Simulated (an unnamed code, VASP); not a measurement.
# In2O3 in two plane-wave programs, part 2 of 2

One calculation is typed for both programs; each brings its own data sets. How far apart do they land? The cell is taken from a series of runs on this material, whose earlier steps may have relaxed, scaled, displaced or heated it; both programs get it as it stands.

VASP 6.6.1 and the unnamed code.

So far: The starting structure; the unnamed code: G0W0 gap, PBE.

## (3) VASP: G0W0 gap, PBE

Level of this step: G0W0 on PBE; plane waves and PAW (In_d_GW, O_GW) (VASP).

The same cell, functional and mesh now go to VASP, with its own data sets.

Lines of VASP's logs that name or quote its potential files are left out.

The run reads the wave functions of an earlier VASP run, which isn't shown here.

Contents of INCAR:

```
SYSTEM = In2O3
PREC = Accurate
ENCUT = 440
ISMEAR = 0
SIGMA = 0.01
LREAL = .FALSE.
GGA = PE
NBANDS = 576
ALGO = EVGW0
NELMGW = 1
ENCUTGW = 150
NOMEGA = 64
PRECFOCK = Fast
NBANDSGW = 64
LWAVE = .FALSE.
LCHARG = .FALSE.
```

Contents of POSCAR:

```
In2O3
1.0
    2.7435000000      1.5839604635      4.8366666667
   -2.7435000000      1.5839604635      4.8366666667
    0.0000000000     -3.1679209270      4.8366666667
In O
4 6
Direct
    0.3573100000      0.3573100000      0.3573100000
    0.1426900000      0.1426900000      0.1426900000
    0.6426900000      0.6426900000      0.6426900000
    0.8573100000      0.8573100000      0.8573100000
    0.5480000000      0.9520000000      0.2500000000
    0.2500000000      0.5480000000      0.9520000000
    0.9520000000      0.2500000000      0.5480000000
    0.4520000000      0.0480000000      0.7500000000
    0.7500000000      0.4520000000      0.0480000000
    0.0480000000      0.7500000000      0.4520000000
```

Contents of KPOINTS:

```
Automatic mesh
0
Gamma
4 4 4
0 0 0
```

PAW data sets: In_d_GW and O_GW (PBE family, release 64).

Launch:

```bash
> mpirun -np 16 vasp_std
```

Numbers of over 12 decimals in the logs are rounded to 6 here.

Log:

```text
[banner, memory and clock lines left out]
running   16 mpi-ranks, on    1 nodes
 distrk:  each k-point on   16 cores,    1 groups
 distr:  one band on    1 cores,   16 groups

 POSCAR found type information on POSCAR InO
 POSCAR found :  2 types and      10 ions
|                                                                             |
|           W    W    AA    RRRRR   N    N  II  N    N   GGGG   !!!           |
|           W    W   A  A   R    R  NN   N  II  NN   N  G    G  !!!           |
|           W    W  A    A  R    R  N N  N  II  N N  N  G       !!!           |
|           W WW W  AAAAAA  RRRRR   N  N N  II  N  N N  G  GGG   !            |
|           WW  WW  A    A  R   R   N   NN  II  N   NN  G    G                |
|           W    W  A    A  R    R  N    N  II  N    N   GGGG   !!!           |
|                                                                             |
|     For optimal performance we recommend to set                             |
|       NCORE = 2 up to number-of-cores-per-socket                            |
|     NCORE specifies how many cores store one orbital (NPAR=cpu/NCORE).      |
|     This setting can greatly improve the performance of VASP for DFT.       |
|     The default, NCORE=1 might be grossly inefficient on modern             |
|     multi-core architectures or massively parallel machines. Do your        |
|     Unfortunately you need to use the default for GW and RPA                |
|     calculations (for HF NCORE is supported but not extensively tested      |
|     yet).                                                                   |
|                                                                             |

|                                                                             |
|           W    W    AA    RRRRR   N    N  II  N    N   GGGG   !!!           |
|           W    W   A  A   R    R  NN   N  II  NN   N  G    G  !!!           |
|           W    W  A    A  R    R  N N  N  II  N N  N  G       !!!           |
|           W WW W  AAAAAA  RRRRR   N  N N  II  N  N N  G  GGG   !            |
|           WW  WW  A    A  R   R   N   NN  II  N   NN  G    G                |
|           W    W  A    A  R    R  N    N  II  N    N   GGGG   !!!           |
|                                                                             |
|     The default for ENCUTGWSOFT is different in this version of VASP.       |
|     please manually set ENCUTGWSOFT =150 in the INCAR file.                 |
|                                                                             |

 LDA part: xc-table for (Slater+PW92), standard interpolation
 found WAVECAR, reading the header
 POSCAR, INCAR and KPOINTS ok, starting setup
 FFT: planning ... GRIDC
 FFT: planning ... GRID_SOFT
 FFT: planning ... GRID
 reading WAVECAR
 the WAVECAR file was read successfully
 initial charge from wavefunction

 The Fermi energy was updated, please check that it is located mid-gap
 values below the HOMO (VB) or above the LUMO (CB) will cause erroneous energies
 E-fermi :   4.5048

 calculate exact exchange contribution
 the WAVEDER file was read successfully
energies w=
    0.000    0.000    0.461    0.000    0.922    0.000    1.380    0.000
    1.835    0.000    2.287    0.000    2.734    0.000    3.175    0.000
    3.612    0.000    4.042    0.000    4.466    0.000    4.885    0.000
    5.297    0.000    5.705    0.000    6.107    0.000    6.504    0.000
    6.897    0.000    7.287    0.000    7.674    0.000    8.058    0.000
    8.442    0.000    8.824    0.000    9.207    0.000    9.591    0.000
    9.977    0.000   10.366    0.000   10.759    0.000   11.157    0.000
   11.562    0.000   11.974    0.000   12.396    0.000   12.828    0.000
   13.274    0.000   13.733    0.000   14.209    0.000   14.703    0.000
   15.220    0.000   15.760    0.000   16.329    0.000   16.929    0.000
   17.566    0.000   18.245    0.000   18.972    0.000   19.754    0.000
   20.600    0.000   21.520    0.000   22.528    0.000   23.638    0.000
   24.870    0.000   26.248    0.000   27.801    0.000   29.569    0.000
   31.601    0.000   33.965    0.000   36.750    0.000   40.082    0.000
   44.141    0.000   49.193    0.000   55.649    0.000   64.183    0.000
   75.973    0.000   93.294    0.000  121.172    0.000  173.345    0.000
 responsefunction array rank=     544
 LDA part: xc-table for (Slater+PW92), standard interpolation

 allocating   4 responsefunctions rank=   544
 shmem allocating  64 responsefunctions rank=   544
 response function shared by NCSHMEM nodes    1
 Doing            4  frequencies on each core in blocks of           64
NQ=   1    0.0000    0.0000    0.0000,
|.........|.........|.........|.........|.........|.........|.........|.........
 performed       3954000 updates of chi_q(r,r)
 total number of BLAS operations       9328.29 Gflops
NQ=   2    0.2500   -0.0000   -0.0000,
|.........|.........|.........|.........|.........|.........|.........|.........
 performed      11226000 updates of chi_q(r,r)
 total number of BLAS operations      25303.00 Gflops
NQ=   3    0.5000   -0.0000   -0.0000,
|.........|.........|.........|.........|.........|.........|.........|.........
 performed      16655000 updates of chi_q(r,r)
 total number of BLAS operations      37228.93 Gflops
NQ=   4    0.2500    0.2500   -0.0000,
|.........|.........|.........|.........|.........|.........|.........|.........
 performed      23927000 updates of chi_q(r,r)
 total number of BLAS operations      53081.94 Gflops
NQ=   5    0.5000    0.2500    0.0000,
|.........|.........|.........|.........|.........|.........|.........|.........
 performed      31641000 updates of chi_q(r,r)
 total number of BLAS operations      70093.11 Gflops
NQ=   6   -0.2500    0.2500    0.0000,
|.........|.........|.........|.........|.........|.........|.........|.........
 performed      38913000 updates of chi_q(r,r)
 total number of BLAS operations      86497.48 Gflops
NQ=   7    0.5000    0.5000   -0.0000,
|.........|.........|.........|.........|.........|.........|.........|.........
 performed      44342000 updates of chi_q(r,r)
 total number of BLAS operations      97972.57 Gflops
NQ=   8    0.2500    0.2500    0.2500,
|.........|.........|.........|.........|.........|.........|.........|.........
 performed      48960000 updates of chi_q(r,r)
 total number of BLAS operations     108785.94 Gflops
NQ=   9    0.5000    0.2500    0.2500,
|.........|.........|.........|.........|.........|.........|.........|.........
 performed      56232000 updates of chi_q(r,r)
 total number of BLAS operations     124760.65 Gflops
NQ=  10   -0.2500    0.2500    0.2500,
|.........|.........|.........|.........|.........|.........|.........|.........
 performed      63504000 updates of chi_q(r,r)
 total number of BLAS operations     140191.33 Gflops
NQ=  11    0.5000    0.5000    0.2500,
|.........|.........|.........|.........|.........|.........|.........|.........
 performed      70776000 updates of chi_q(r,r)
 total number of BLAS operations     156595.71 Gflops
NQ=  12   -0.2500    0.5000    0.2500,
|.........|.........|.........|.........|.........|.........|.........|.........
 performed      78048000 updates of chi_q(r,r)
 total number of BLAS operations     172692.60 Gflops
NQ=  13    0.5000    0.5000    0.5000,
|.........|.........|.........|.........|.........|.........|.........|.........
 performed      82002000 updates of chi_q(r,r)
 total number of BLAS operations     181247.38 Gflops
 resolving degeneracies of screened two electron integrals

 calculate QP shifts <psi_nk| G(iteration)W_0 |psi_nk>: iteration 1
 entering main loop
```

OUTCAR, selected parts (step 3):

```text
ion  position               nearest neighbor table
   1  0.357  0.357  0.357-   9 2.12   8 2.12  10 2.12   7 2.26   6 2.26   5 2.26   2 3.11
   2  0.143  0.143  0.143-  10 2.12   8 2.12   9 2.12   7 2.26   6 2.26   5 2.26   1 3.11
   3  0.643  0.643  0.643-   6 2.12   5 2.12   7 2.12   9 2.26  10 2.26   8 2.26   4 3.11
   4  0.857  0.857  0.857-   7 2.12   5 2.12   6 2.12   9 2.26  10 2.26   8 2.26   3 3.11
   5  0.548  0.952  0.250-   3 2.12   4 2.12   1 2.26   2 2.26
   6  0.250  0.548  0.952-   3 2.12   4 2.12   1 2.26   2 2.26
   7  0.952  0.250  0.548-   4 2.12   3 2.12   1 2.26   2 2.26
   8  0.452  0.048  0.750-   1 2.12   2 2.12   3 2.26   4 2.26
   9  0.750  0.452  0.048-   1 2.12   2 2.12   3 2.26   4 2.26
  10  0.048  0.750  0.452-   2 2.12   1 2.12   3 2.26   4 2.26

  LATTYP: Found a trigonal (rhomboedric) cell.
 ALAT       =     5.7817875648
 COS(alpha) =     0.5496857780

 Subroutine GETGRP returns: Found 12 space group operations
 (whereof  6 operations were pure point group operations)

The static configuration has the point symmetry S_6 .
 The point group associated with its full space group is D_3d.

 Found     13 irreducible k-points:

   k-points           NKPTS =     13   k-points in BZ     NKDIM =     64   number of bands    NBANDS=    576

   dimension x,y,z NGX =    40 NGY =   40 NGZ =   40
   dimension x,y,z NGXF=    80 NGYF=   80 NGZF=   80

   ENCUT  =  440.0 eV  32.34 Ry    5.69 a.u.   9.89  9.89  9.89*2*pi/ulx,y,z

   NELECT =      88.0000    total number of electrons

  energy-cutoff  :      440.00
  volume of cell :      126.11
      direct lattice vectors                 reciprocal lattice vectors
     2.743500000  1.583960463  4.836666667     0.182248952  0.105221482  0.068917988
    -2.743500000  1.583960463  4.836666667    -0.182248952  0.105221482  0.068917988
     0.000000000 -3.167920927  4.836666667     0.000000000 -0.210442963  0.068917988

 k-points in reciprocal lattice and weights: Automatic mesh
   0.00000000  0.00000000  0.00000000       0.016
   0.25000000 -0.00000000 -0.00000000       0.094
   0.50000000 -0.00000000 -0.00000000       0.047
   0.25000000  0.25000000 -0.00000000       0.094
   0.50000000  0.25000000  0.00000000       0.188
  -0.25000000  0.25000000  0.00000000       0.094
   0.50000000  0.50000000 -0.00000000       0.047
   0.25000000  0.25000000  0.25000000       0.031
   0.50000000  0.25000000  0.25000000       0.094
  -0.25000000  0.25000000  0.25000000       0.094
   0.50000000  0.50000000  0.25000000       0.094
  -0.25000000  0.50000000  0.25000000       0.094
   0.50000000  0.50000000  0.50000000       0.016

 E-fermi :   4.5048

 QP shifts <psi_nk| G(iteration)W_0 |psi_nk>: iteration 1
 for sc-GW calculations column KS-energies equals QP-energies in previous step
 and V_xc(KS)=  KS-energies - (<T + V_ion + V_H > + <T+V_H+V_ion>^1  + <V_x>^1)
 k-point   1 :       0.0000    0.0000    0.0000
  band No.  KS-energies  QP-energies   sigma(KS)   V_xc(KS)     V^pw_x(r,r')   Z            occupation Imag(sigma)
    ...
     41       3.5923       2.9663     -20.2640     -19.4111     -24.6435       0.7340       2.0000       0.0875
     42       3.5923       2.9663     -20.2640     -19.4111     -24.6435       0.7340       2.0000       0.0875
     43       3.8140       3.1954     -20.6340     -19.8008     -24.8129       0.7424       2.0000       0.0873
     44       3.8140       3.1954     -20.6340     -19.8008     -24.8129       0.7424       2.0000       0.0873
     45       5.1542       5.5945     -12.7641     -13.3064      -9.5593       0.8120       0.0000      -0.0049
     46       9.4644      10.0980     -11.2967     -12.0844      -7.0625       0.8044       0.0000      -0.0258
     47      10.1576      11.1595     -13.9862     -15.2697      -9.6790       0.7806       0.0000      -0.0035
     48      11.2148      12.2156     -13.9265     -15.2401      -9.4768       0.7618       0.0000      -0.0349
    ...

 k-point   2 :       0.2500   -0.0000   -0.0000
  band No.  KS-energies  QP-energies   sigma(KS)   V_xc(KS)     V^pw_x(r,r')   Z            occupation Imag(sigma)
    ...
     41       3.4530       2.7935     -20.1907     -19.2931     -24.5653       0.7347       2.0000       0.0889
     42       3.4649       2.8193     -20.2004     -19.3284     -24.3660       0.7403       2.0000       0.0874
     43       3.6908       3.0580     -20.3252     -19.4616     -24.7904       0.7328       2.0000       0.0883
     44       3.8553       3.2364     -20.4909     -19.6488     -24.9425       0.7350       2.0000       0.0880
     45       6.7349       7.3525     -14.6534     -15.4329     -11.8580       0.7923       0.0000      -0.0052
     46       9.8886      10.8136     -13.5561     -14.7299      -9.3093       0.7880       0.0000      -0.0054
     47       9.9765      10.8313     -13.0895     -14.1823      -8.8808       0.7822       0.0000      -0.0208
     48      10.6052      11.5470     -13.7646     -14.9861      -9.4934       0.7710       0.0000      -0.0264
    ...

 k-point   3 :       0.5000   -0.0000   -0.0000
  band No.  KS-energies  QP-energies   sigma(KS)   V_xc(KS)     V^pw_x(r,r')   Z            occupation Imag(sigma)
    ...
     41       3.1049       2.4456     -19.9090     -19.0116     -24.1630       0.7347       2.0000       0.0901
     42       3.1049       2.4456     -19.9090     -19.0116     -24.1630       0.7347       2.0000       0.0901
     43       3.7986       3.1713     -20.4265     -19.5731     -24.8567       0.7350       2.0000       0.0885
     44       3.7986       3.1713     -20.4265     -19.5731     -24.8567       0.7350       2.0000       0.0885
     45       8.8500       9.7269     -14.7774     -15.8994     -11.1977       0.7817       0.0000      -0.0166
     46       8.8500       9.7269     -14.7774     -15.8994     -11.1977       0.7817       0.0000      -0.0166
     47       9.7857      10.6241     -12.9652     -14.0241      -8.7263       0.7917       0.0000      -0.0125
     48       9.7857      10.6241     -12.9652     -14.0241      -8.7263       0.7917       0.0000      -0.0125
    ...

 k-point   4 :       0.2500    0.2500   -0.0000
  band No.  KS-energies  QP-energies   sigma(KS)   V_xc(KS)     V^pw_x(r,r')   Z            occupation Imag(sigma)
    ...
     41       3.4148       2.7713     -20.1710     -19.2958     -24.4643       0.7353       2.0000       0.0871
     42       3.5635       2.9184     -20.3114     -19.4368     -24.5997       0.7376       2.0000       0.0891
     43       3.6138       2.9598     -20.1793     -19.2854     -24.6788       0.7317       2.0000       0.0885
     44       3.7946       3.1893     -20.6025     -19.7847     -24.8422       0.7402       2.0000       0.0873
     45       7.0494       7.7025     -14.8295     -15.6601     -11.9917       0.7863       0.0000      -0.0059
     46       9.9587      10.8990     -13.7007     -14.8992      -9.4420       0.7845       0.0000      -0.0067
     47       9.9956      10.8478     -13.1211     -14.2127      -8.9327       0.7807       0.0000      -0.0219
     48      10.8214      11.7750     -13.6963     -14.9361      -9.3481       0.7692       0.0000      -0.0283
    ...

[... 4 further parts left out ...]
```

## (4) Side by side

Known differences besides the potentials themselves: fixed occupations in the unnamed code, narrow Gaussian smearing in VASP; VASP integrates the frequencies in full, the unnamed code fits a plasmon pole; the cutoff is 420 eV in the unnamed code and 440 eV in VASP; VASP leaves aspherical gradient terms in its spheres out (LASPH is not set), the unnamed code keeps them; the unnamed code's G0W0 levels solve the quasiparticle equation, VASP's are linearised. Total energies have different zeros and are not compared.

The two programs side by side:

```csv
quantity,unnamed code,VASP,difference
G0W0 gap on the mesh (eV),2.41,2.36,+0.05
Kohn-Sham gap under it (eV),1.31,1.30,+0.01
```

## (5) Outcome

```yaml
difference_in_g0w0_gap_on_the_mesh_g0w0_gap_pbe: 0.052 eV
```

What this shows: The difference in G0W0 gap on the mesh is 0.052 eV (G0W0 gap, PBE). Such differences can come from data sets, numerical settings and the points named under the comparisons, not from the functional's error against experiment.

[Lines on the potential files, build, host, timing and source positions are cut from VASP's logs without a mark.]

[Logs are printed without paths, hosts, clocks, repeated set-up lines and the standing remarks that a program may print on its own settings, such as how far it seeks lower states.]

[Hosts, paths, dates, database ids (printed as entryN), source tags and the programs' standing remarks are cut or masked in the printed files.]

[VASP runs that did not converge can be left out without a line of their own.]
